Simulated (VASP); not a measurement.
# LiCuAuO2 (Cm) in VASP: equation of state

How stiff is LiCuAuO2 in PBE, and what volume does it want? The cell is scaled to several volumes.

All numbers are computed with VASP 6.6.1; they aren't measurements. Logs are shortened: lines on timing, memory, paths and dates and some standing lists are left out, and cuts for length are marked.

## Step 1: Starting point

It takes space group Cm (No. 8, monoclinic). Conventional cell: a = 5.670 Å, b = 3.312 Å, c = 7.567 Å, α = 90.00°, β = 105.62°, γ = 90.00°. Au (site symmetry m) is surrounded by 2 O at 1.99 to 2.17 Å. Around Cu (site symmetry m) lie 3 O at 1.90 Å. Around O (site symmetry m) lie 3 Cu at 1.90 Å and 1 Au at 2.17 Å. Around O (site symmetry m) lie 3 Li at 1.91 Å and 1 Au at 1.99 Å. Li (site symmetry m) has 3 O at 1.91 Å as nearest neighbours.

The cell comes from a database or a generator and needn't be the stable form of this composition.

## Step 2: Equation of state, PBE, 12.86 Å³/atom (volume scaled by 0.94)

Input file INCAR:

```
PREC     = Accurate       # precision mode
ENCUT    = 520            # plane-wave cutoff, eV
EDIFF    = 1E-7           # SCF threshold, eV
ISMEAR   = -1             # smearing method
SIGMA    = 0.05           # smearing width, eV
LREAL    = F              # projectors in reciprocal space
LASPH    = T              # aspherical terms in the spheres
NELM     = 100            # most SCF steps
ALGO     = Normal         # electronic algorithm
ISIF     = 2              # what is computed and relaxed
LWAVE    = F              # write WAVECAR
LCHARG   = F              # write CHGCAR
GGA      = PE             # functional
NBANDS   = 26             # bands
```

Input file KPOINTS:

```
Automatic mesh
0
Gamma
  9 9 4
```

Input file POSCAR:

```
LiCuAuO2
1.0
    2.7773085575     -1.6220924724      0.0000000000
    2.7773085575      1.6220924724      0.0000000000
   -1.9961827157      0.0000000000      7.1388043054
Au Cu O Li
1 1 2 1
Direct
    0.9837460000      0.9837460000      0.9482990000
    0.5381130000      0.5381130000      0.6386720000
    0.8780830000      0.8780830000      0.6511660000
    0.0804940000      0.0804940000      0.2214780000
    0.4258140000      0.4258140000      0.2487190000
```

Potentials or basis: VASP PAW PBE potentials, release 64 (Au, Cu, O, Li_sv).

Command:

```bash
cat potpaw_PBE.64/Au/POTCAR potpaw_PBE.64/Cu/POTCAR potpaw_PBE.64/O/POTCAR potpaw_PBE.64/Li_sv/POTCAR > POTCAR
mpirun -np 1 vasp_std > vasp.out
```

OUTCAR:

```text
PREC = Accurate
   ENCUT = 520
   EDIFF = 1E-7
   ISMEAR = -1
   LREAL = F
   LASPH = T
   NELM = 100
   ISIF = 2
   GGA = PE

 Found     95 irreducible k-points:

 Following reciprocal coordinates:
            Coordinates               Weight
  0.000000  0.000000  0.000000      1.000000
  0.111111 -0.000000 -0.000000      4.000000
  0.222222  0.000000 -0.000000      4.000000
  0.333333 -0.000000 -0.000000      4.000000
  0.444444  0.000000 -0.000000      4.000000
  0.111111  0.111111 -0.000000      2.000000
   k-points           NKPTS =     95   k-points in BZ     NKDIM =     95   number of bands    NBANDS=     26
   number of dos      NEDOS =    301   number of ions     NIONS =      5
   total plane-waves  NPLWV =  32256
   dimension x,y,z NGX =    24 NGY =   24 NGZ =   56
   dimension x,y,z NGXF=    48 NGYF=   48 NGZF=  112
   ions per type =               1   1   2   1
   NGX,Y,Z   is equivalent  to a cutoff of  12.41, 12.41, 12.56 a.u.
   NGXF,Y,Z  is equivalent  to a cutoff of  24.81, 24.81, 25.12 a.u.
 SYSTEM =  unknown system
   PREC   = accura    normal or accurate (medium, high low for compatibility)
   ISTART =      0    job   : 0-new  1-cont  2-samecut
   ICHARG =      2    charge: 1-file 2-atom 10-const
   ISPIN  =      1    spin polarized calculation?
   LNONCOLLINEAR =      F non collinear calculations
   LSORBIT =      F    spin-orbit coupling
   LASPH  =      T    aspherical Exc in radial PAW
   ENCUT  =  520.0 eV  38.22 Ry    6.18 a.u.   5.98  5.98 13.78*2*pi/ulx,y,z
   NELM   =    100;   NELMIN=  2; NELMDL= -5     # of ELM steps
   EDIFF  = 0.1E-06   stopping-criterion for ELM
   LREAL  =      F    real-space projection
   EDIFFG = 0.1E-05   stopping-criterion for IOM
   NSW    =      0    number of steps for IOM
   IBRION =     -1    ionic relax: 0-MD 1-quasi-New 2-CG
   NFREE  =      0    steps in history (QN), initial steepest desc. (CG)
   ISIF   =      2    stress and relaxation
   ISYM   =      2    0-nonsym 1-usesym 2-fastsym
   POTIM  = 0.5000    time-step for ionic-motion
   TEBEG  =    0.0;   TEEND  =   0.0 temperature during run
   PSTRESS=    0.0 pullay stress
   NELECT =      37.0000    total number of electrons
   NUPDOWN=      -1.0000    fix difference up-down
   EMIN   =  10.00;   EMAX   =-10.00  energy-range for DOS
   EFERMI =   0.00;   METHOD = LEGACY
   ISMEAR =    -1;   SIGMA  =   0.05  broadening in eV -4-tet -1-fermi 0-gaus
   EFERMI_NEDOS =   21; number of points for ismear=-14 and -15
   IALGO  =     38    algorithm
   IMIX   =      4    mixing-type and parameters
     AMIX     =   0.40;   BMIX     =  1.00
     AMIX_MAG =   1.60;   BMIX_MAG =  1.00
  volume/ion in A,a.u.               =      12.86        86.81
  Fermi-wavevector in a.u.,A,eV,Ry     =   1.361519  2.572898 25.221578  1.853734
  Thomas-Fermi vector in A             =   2.488088
   LORBIT       =      0    0 simple, 1 ext, 2 COOP (PROOUT), +10 PAW based schemes
   GGA     = PE    functional components
   LHFCALC =     F    Hartree Fock is set to
   AEXX    =    0.0000 exact exchange contribution
   IVDW    =     0    specifies the selected vdW correction
   LEPSILON=     F    determine dielectric tensor
   LRPA    =     F    only Hartree local field effects (RPA)
 non-spin polarized calculation
  energy-cutoff  :      520.00
  volume of cell :       64.32
 maximum number of plane-waves:      1754
   NGX = 11   NGY = 11   NGZ = 27

 number of electron      37.0000012 magnetization

 Free energy of the ion-electron system (eV)
  ---------------------------------------------------
  ext. energy  EPLUGINS =         0.00000000
  ---------------------------------------------------
  free energy    TOTEN  =       -22.02007282 eV

  energy without entropy =      -21.99321118  energy(sigma->0) =      -22.00664200

 E-fermi :   3.5970     XC(G=0): -10.4221

 val. band max:        3.5889090002   @ k =   0.2222   0.1111   0.5000
 cond. band min:       3.5996623819   @ k =  -0.4444   0.3333   0.2500
 fundamental gap:      0.0107533817
[... 60 lines left out ...]
      5      -2.6553      2.00000
      6      -2.0232      2.00000
      7      -0.9604      2.00000
      8      -0.6142      2.00000
      9       0.1405      2.00000
     10       0.1735      2.00000
     11       0.8917      2.00000
     12       1.1285      2.00000
     13       1.6120      2.00000
     14       1.6705      2.00000
     15       2.2854      2.00000
     16       2.4815      2.00000
     17       2.9011      2.00000
     18       3.0822      1.99993
     19       3.3525      1.98507
     20       6.5121      0.00000
     21       8.5920      0.00000
     22      10.6797      0.00000
     23      11.5774      0.00000
     24      13.3472      0.00000
     25      14.8345      0.00000
     26      15.8279      0.00000

 k-point     5 :       0.4444    0.0000   -0.0000
  band No.  band energies     occupation
      1     -39.0418      2.00000
      2     -15.5715      2.00000
      3     -12.7989      2.00000
      4      -3.3685      2.00000
      5      -2.5876      2.00000
      6      -1.8388      2.00000
      7      -1.0376      2.00000
      8      -0.7834      2.00000
      9       0.1309      2.00000
     10       0.2336      2.00000
     11       1.1765      2.00000
     12       1.4196      2.00000
     13       1.5399      2.00000
     14       1.6266      2.00000
     15       2.3173      2.00000
     16       2.5299      2.00000
     17       2.8825      2.00000
     18       3.2138      1.99906
     19       3.3691      1.97924
     20       6.2052      0.00000
     21       8.2323      0.00000
     22      10.0467      0.00000
     23      11.9056      0.00000
     24      12.7773      0.00000
     25      14.3134      0.00000
     26      15.0353      0.00000

 k-point     6 :       0.1111    0.1111   -0.0000
  band No.  band energies     occupation
      1     -39.0533      2.00000
      2     -15.9605      2.00000
      3     -12.9053      2.00000
      4      -2.8844      2.00000
      5      -2.7006      2.00000
      6      -2.5046      2.00000
      7      -1.7302      2.00000
      8       0.0185      2.00000
      9       0.1815      2.00000
     10       0.1874      2.00000
     11       0.3593      2.00000
     12       0.5197      2.00000
     13       1.5574      2.00000
     14       1.6377      2.00000
     15       1.8052      2.00000
     16       3.2993      1.99482
     17       3.3537      1.98470
     18       4.0518      0.00022
     19       4.1952      0.00001
     20       5.1933      0.00000
     21       8.5153      0.00000
     22       9.2807      0.00000
     23      13.8013      0.00000
     24      15.6297      0.00000
     25      15.9888      0.00000
     26      17.0660      0.00000

 [... further k-points ...]

------------------------ aborting loop because EDIFF is reached ----------------------------------------

  FORCE on cell =-STRESS in cart. coord.  units (eV):
  Direction    XX          YY          ZZ          XY          YZ          ZX
  --------------------------------------------------------------------------------------
  -------------------------------------------------------------------------------------
  Total        2.6788275      2.8079677      2.9392655      0.0000000      0.0000000     -0.0432641
  in kB       66.7267712     69.9435178     73.2140086      0.0000000      0.0000000     -1.0776639
  external PRESSURE =      69.9614325 kB  Pullay stress =       0.0000000 kB

 VOLUME and BASIS-vectors are now :
 -----------------------------------------------------------------------------
  energy-cutoff  :      520.00
  volume of cell :       64.32
      direct lattice vectors                 reciprocal lattice vectors
     2.777308558 -1.622092472  0.000000000     0.180030411 -0.308243832  0.050340866
     2.777308558  1.622092472  0.000000000     0.180030411  0.308243832  0.050340866
    -1.996182716  0.000000000  7.138804305     0.000000000  0.000000000  0.140079481

 POSITION                                       TOTAL-FORCE (eV/Angst)
 -----------------------------------------------------------------------------------
      3.57135      0.00000      6.76972        -0.000793      0.000000     -0.168735
      1.71411      0.00000      4.55935        -0.036651      0.000000     -0.181179
      3.57757      0.00000      4.64855         0.010708      0.000000     -0.205379
      0.00500      0.00000      1.58109         0.012844      0.000000      0.472869
      1.86875      0.00000      1.77556         0.013893      0.000000      0.082424
 -----------------------------------------------------------------------------------
    total drift:                                0.000154     -0.000000      0.000945

  FREE ENERGIE OF THE ION-ELECTRON SYSTEM (eV)
  ---------------------------------------------------
  free  energy   TOTEN  =       -22.0200728246 eV

  energy  without entropy=      -21.9932111791  energy(sigma->0) =      -22.00664200
```

Wall time 83 s (1 thread of Intel Xeon 6975P-C (Granite Rapids), shared host); peak memory 0.31 GiB.

Results:

```
Free energy            : -22.0201 eV
Largest force          : 0.473 eV/Å
Band gap on the k mesh : none (metal or under the smearing width)
```

Caveat: the cutoff is under 1.25 times the usual one of these potentials, so pressure, stress and relaxed cells hold a basis-set (Pulay) error; an odd number of electrons without spin polarisation forces a metal; a magnetic or distorted state may lie lower; the run has no spin polarisation; semilocal functionals often make such compounds metallic where correlation or magnetic order opens a gap, which also shifts bond lengths.

## Step 3: Equation of state, PBE, 13.14 Å³/atom (volume scaled by 0.96)

Input file INCAR:

```
SYSTEM = LiCuAuO2
  ALGO = Normal
  EDIFF = 1E-7
  ENCUT = 520
  GGA = PE
  ISIF = 2
  ISMEAR = -1
  LASPH = .TRUE.
  LCHARG = .FALSE.
  LREAL = .FALSE.
  LWAVE = .FALSE.
  NBANDS = 26
  NELM = 80
  PREC = Accurate
  SIGMA = 0.05
```

Input file KPOINTS:

```
k-points
0
G
  9 9 4
  0 0 0
```

POSCAR: that of step 2 with these lines changed.

```diff
@@ -2,5 +2,5 @@
 1.0
-    2.7773085575     -1.6220924724      0.0000000000
-    2.7773085575      1.6220924724      0.0000000000
-   -1.9961827157      0.0000000000      7.1388043054
+    2.7968677129     -1.6335160352      0.0000000000
+    2.7968677129      1.6335160352      0.0000000000
+   -2.0102408036      0.0000000000      7.1890792316
 Au Cu O Li
```

Potentials or basis: VASP PAW PBE potentials, release 64 (Au, Cu, O, Li_sv).

Command:

```bash
cat potpaw_PBE.64/Au/POTCAR potpaw_PBE.64/Cu/POTCAR potpaw_PBE.64/O/POTCAR potpaw_PBE.64/Li_sv/POTCAR > POTCAR
mpirun -np 1 vasp_std > vasp.out
```

Wall time 87 s (1 thread of Intel Xeon 6975P-C (Granite Rapids), shared host); peak memory 0.31 GiB.

It converged, with:

| Item | Value |
| --- | --- |
| Free energy | -22.0701 eV |
| Largest force | 0.212 eV/Å |
| Band gap on the k mesh | none (metal or under the smearing width) |

Caveat: the cutoff is under 1.25 times the usual one of these potentials, so pressure, stress and relaxed cells hold a basis-set (Pulay) error; an odd number of electrons without spin polarisation forces a metal; a magnetic or distorted state may lie lower; the run has no spin polarisation; semilocal functionals often make such compounds metallic where correlation or magnetic order opens a gap, which also shifts bond lengths.

## Step 4: Equation of state, PBE, 13.41 Å³/atom (volume scaled by 0.98)

Input file INCAR:

```
SYSTEM = LiCuAuO2
PREC = Accurate ; ENCUT = 520
EDIFF = 1E-7 ; ISMEAR = -1
SIGMA = 0.05 ; LREAL = .FALSE.
LASPH = .TRUE. ; NELM = 60
ALGO = Normal ; ISIF = 2
LWAVE = .FALSE. ; LCHARG = .FALSE.
GGA = PE ; NBANDS = 26
```

Input file KPOINTS:

```
regular mesh
0
G
  9 9 4
  0 0 0
```

POSCAR: that of step 3 with these lines changed.

```diff
@@ -2,5 +2,5 @@
 1.0
-    2.7968677129     -1.6335160352      0.0000000000
-    2.7968677129      1.6335160352      0.0000000000
-   -2.0102408036      0.0000000000      7.1890792316
+    2.8161570653     -1.6447820191      0.0000000000
+    2.8161570653      1.6447820191      0.0000000000
+   -2.0241049714      0.0000000000      7.2386606551
 Au Cu O Li
```

Command:

```bash
cat potpaw_PBE.64/Au/POTCAR potpaw_PBE.64/Cu/POTCAR potpaw_PBE.64/O/POTCAR potpaw_PBE.64/Li_sv/POTCAR > POTCAR
mpirun -np 1 vasp_std > vasp.out
```

Wall time 86 s (1 thread of Intel Xeon 6975P-C (Granite Rapids), shared host); peak memory 0.31 GiB.

Results (log left out):

* Free energy: -22.0993 eV
* Largest force: 0.044 eV/Å
* Band gap on the k mesh: none (metal or under the smearing width)

Caveat: the cutoff is under 1.25 times the usual one of these potentials, so pressure, stress and relaxed cells hold a basis-set (Pulay) error; an odd number of electrons without spin polarisation forces a metal; a magnetic or distorted state may lie lower; the run has no spin polarisation; semilocal functionals often make such compounds metallic where correlation or magnetic order opens a gap, which also shifts bond lengths.

## Step 5: Equation of state, PBE, 13.96 Å³/atom (volume scaled by 1.02)

Input file INCAR:

```
SYSTEM = LiCuAuO2
PREC = Accurate ; ENCUT = 520
EDIFF = 1E-7 ; ISMEAR = -1
SIGMA = 0.05 ; LREAL = .False.
LASPH = .True. ; NELM = 80
ALGO = Normal ; ISIF = 2
LWAVE = .False. ; LCHARG = .False.
GGA = PE ; NBANDS = 26
```

Input file KPOINTS:

```
Automatic mesh
0
Gamma
  9 9 4
  0 0 0
```

POSCAR: that of step 4 with these lines changed.

```diff
@@ -2,5 +2,5 @@
 1.0
-    2.8161570653     -1.6447820191      0.0000000000
-    2.8161570653      1.6447820191      0.0000000000
-   -2.0241049714      0.0000000000      7.2386606551
+    2.8539623424     -1.6668622648      0.0000000000
+    2.8539623424      1.6668622648      0.0000000000
+   -2.0512774080      0.0000000000      7.3358354809
 Au Cu O Li
```

Command:

```bash
cat potpaw_PBE.64/Au/POTCAR potpaw_PBE.64/Cu/POTCAR potpaw_PBE.64/O/POTCAR potpaw_PBE.64/Li_sv/POTCAR > POTCAR
mpirun -np 1 vasp_std > vasp.out
```

Run time: 2.5 min. Hardware: 1 thread of Intel Xeon 6975P-C (Granite Rapids), shared host; peak memory 0.34 GiB.

Results (log left out):

| Property | Result |
| --- | --- |
| Free energy | -22.1038 eV |
| Largest force | 0.438 eV/Å |
| Band gap on the k mesh | none (metal or under the smearing width) |

Caveat: the cutoff is under 1.25 times the usual one of these potentials, so pressure, stress and relaxed cells hold a basis-set (Pulay) error; an odd number of electrons without spin polarisation forces a metal; a magnetic or distorted state may lie lower; the run has no spin polarisation; semilocal functionals often make such compounds metallic where correlation or magnetic order opens a gap, which also shifts bond lengths.

## Step 6: Equation of state, PBE, 14.23 Å³/atom (volume scaled by 1.04)

Input file INCAR:

```
SYSTEM = LiCuAuO2
PREC = Accurate
ENCUT = 520
EDIFF = 1E-7
ISMEAR = -1
SIGMA = 0.05
LREAL = .FALSE.
LASPH = .TRUE.
NELM = 100
ALGO = Normal
ISIF = 2
LWAVE = .FALSE.
LCHARG = .FALSE.
GGA = PE
NBANDS = 26
```

Input file KPOINTS:

```
regular mesh
0
G
  9 9 4
  0 0 0
```

POSCAR: that of step 5 with these lines changed.

```diff
@@ -2,5 +2,5 @@
 1.0
-    2.8539623424     -1.6668622648      0.0000000000
-    2.8539623424      1.6668622648      0.0000000000
-   -2.0512774080      0.0000000000      7.3358354809
+    2.8724950847     -1.6776863490      0.0000000000
+    2.8724950847      1.6776863490      0.0000000000
+   -2.0645977644      0.0000000000      7.3834721110
 Au Cu O Li
```

Potentials or basis: VASP PAW PBE potentials, release 64 (Au, Cu, O, Li_sv).

Command:

```bash
cat potpaw_PBE.64/Au/POTCAR potpaw_PBE.64/Cu/POTCAR potpaw_PBE.64/O/POTCAR potpaw_PBE.64/Li_sv/POTCAR > POTCAR
mpirun -np 1 vasp_std > vasp.out
```

It took 2.4 min on 1 thread of Intel Xeon 6975P-C (Granite Rapids), shared host; peak memory 0.34 GiB.

It converged, with:

* Free energy: -22.0832 eV
* Largest force: 0.615 eV/Å
* Band gap on the k mesh: none (metal or under the smearing width)

Caveat: the cutoff is under 1.25 times the usual one of these potentials, so pressure, stress and relaxed cells hold a basis-set (Pulay) error; an odd number of electrons without spin polarisation forces a metal; a magnetic or distorted state may lie lower; the run has no spin polarisation; semilocal functionals often make such compounds metallic where correlation or magnetic order opens a gap, which also shifts bond lengths.

## Step 7: Equation of state, PBE, 14.51 Å³/atom (volume scaled by 1.06)

Input file INCAR:

```
SYSTEM = LiCuAuO2
  ALGO = Normal
  EDIFF = 1E-7
  ENCUT = 520
  GGA = PE
  ISIF = 2
  ISMEAR = -1
  LASPH = .TRUE.
  LCHARG = .FALSE.
  LREAL = .FALSE.
  LWAVE = .FALSE.
  NBANDS = 26
  NELM = 100
  PREC = Accurate
  SIGMA = 0.05
```

Input file KPOINTS:

```
k-points
0
G
  9 9 4
  0 0 0
```

POSCAR: that of step 6 with these lines changed.

```diff
@@ -2,5 +2,5 @@
 1.0
-    2.8724950847     -1.6776863490      0.0000000000
-    2.8724950847      1.6776863490      0.0000000000
-   -2.0645977644      0.0000000000      7.3834721110
+    2.8907917251     -1.6883725375      0.0000000000
+    2.8907917251      1.6883725375      0.0000000000
+   -2.0777484232      0.0000000000      7.4305018638
 Au Cu O Li
```

Command:

```bash
cat potpaw_PBE.64/Au/POTCAR potpaw_PBE.64/Cu/POTCAR potpaw_PBE.64/O/POTCAR potpaw_PBE.64/Li_sv/POTCAR > POTCAR
mpirun -np 1 vasp_std > vasp.out
```

Wall time 2.4 min (1 thread of Intel Xeon 6975P-C (Granite Rapids), shared host); peak memory 0.34 GiB.

It converged, with:

* Free energy: -22.0494 eV
* Largest force: 0.777 eV/Å
* Band gap on the k mesh: none (metal or under the smearing width)

Caveat: the cutoff is under 1.25 times the usual one of these potentials, so pressure, stress and relaxed cells hold a basis-set (Pulay) error; an odd number of electrons without spin polarisation forces a metal; a magnetic or distorted state may lie lower; the run has no spin polarisation; semilocal functionals often make such compounds metallic where correlation or magnetic order opens a gap, which also shifts bond lengths.

## Step 8: Equation of state, PBE

Potentials or basis: VASP PAW PBE potentials, release 64 (Au, Cu, O, Li_sv).

No new run: the results of the series are fitted here.

What came out:

- Equilibrium volume: 13.72 Å³/atom
- Bulk modulus at fixed shape and positions: 95 GPa
- Pressure derivative of the bulk modulus: 4.9

Energy against volume, from the lowest point:
```tsv
volume (Å³/atom)	energy (meV/atom)
12.864	17.95
13.138	7.94
13.412	2.11
13.685	0.00
13.959	1.20
14.233	5.34
14.507	12.08
```

Caveat: the cutoff is under 1.25 times the usual one of these potentials, so pressure, stress and relaxed cells hold a basis-set (Pulay) error; the cell was scaled at fixed shape and fractional positions, which overstates the stiffness of a crystal with free parameters, most of all of layers and chains; the run has no spin polarisation. The run has no spin-orbit coupling, so splittings on Au are missing.
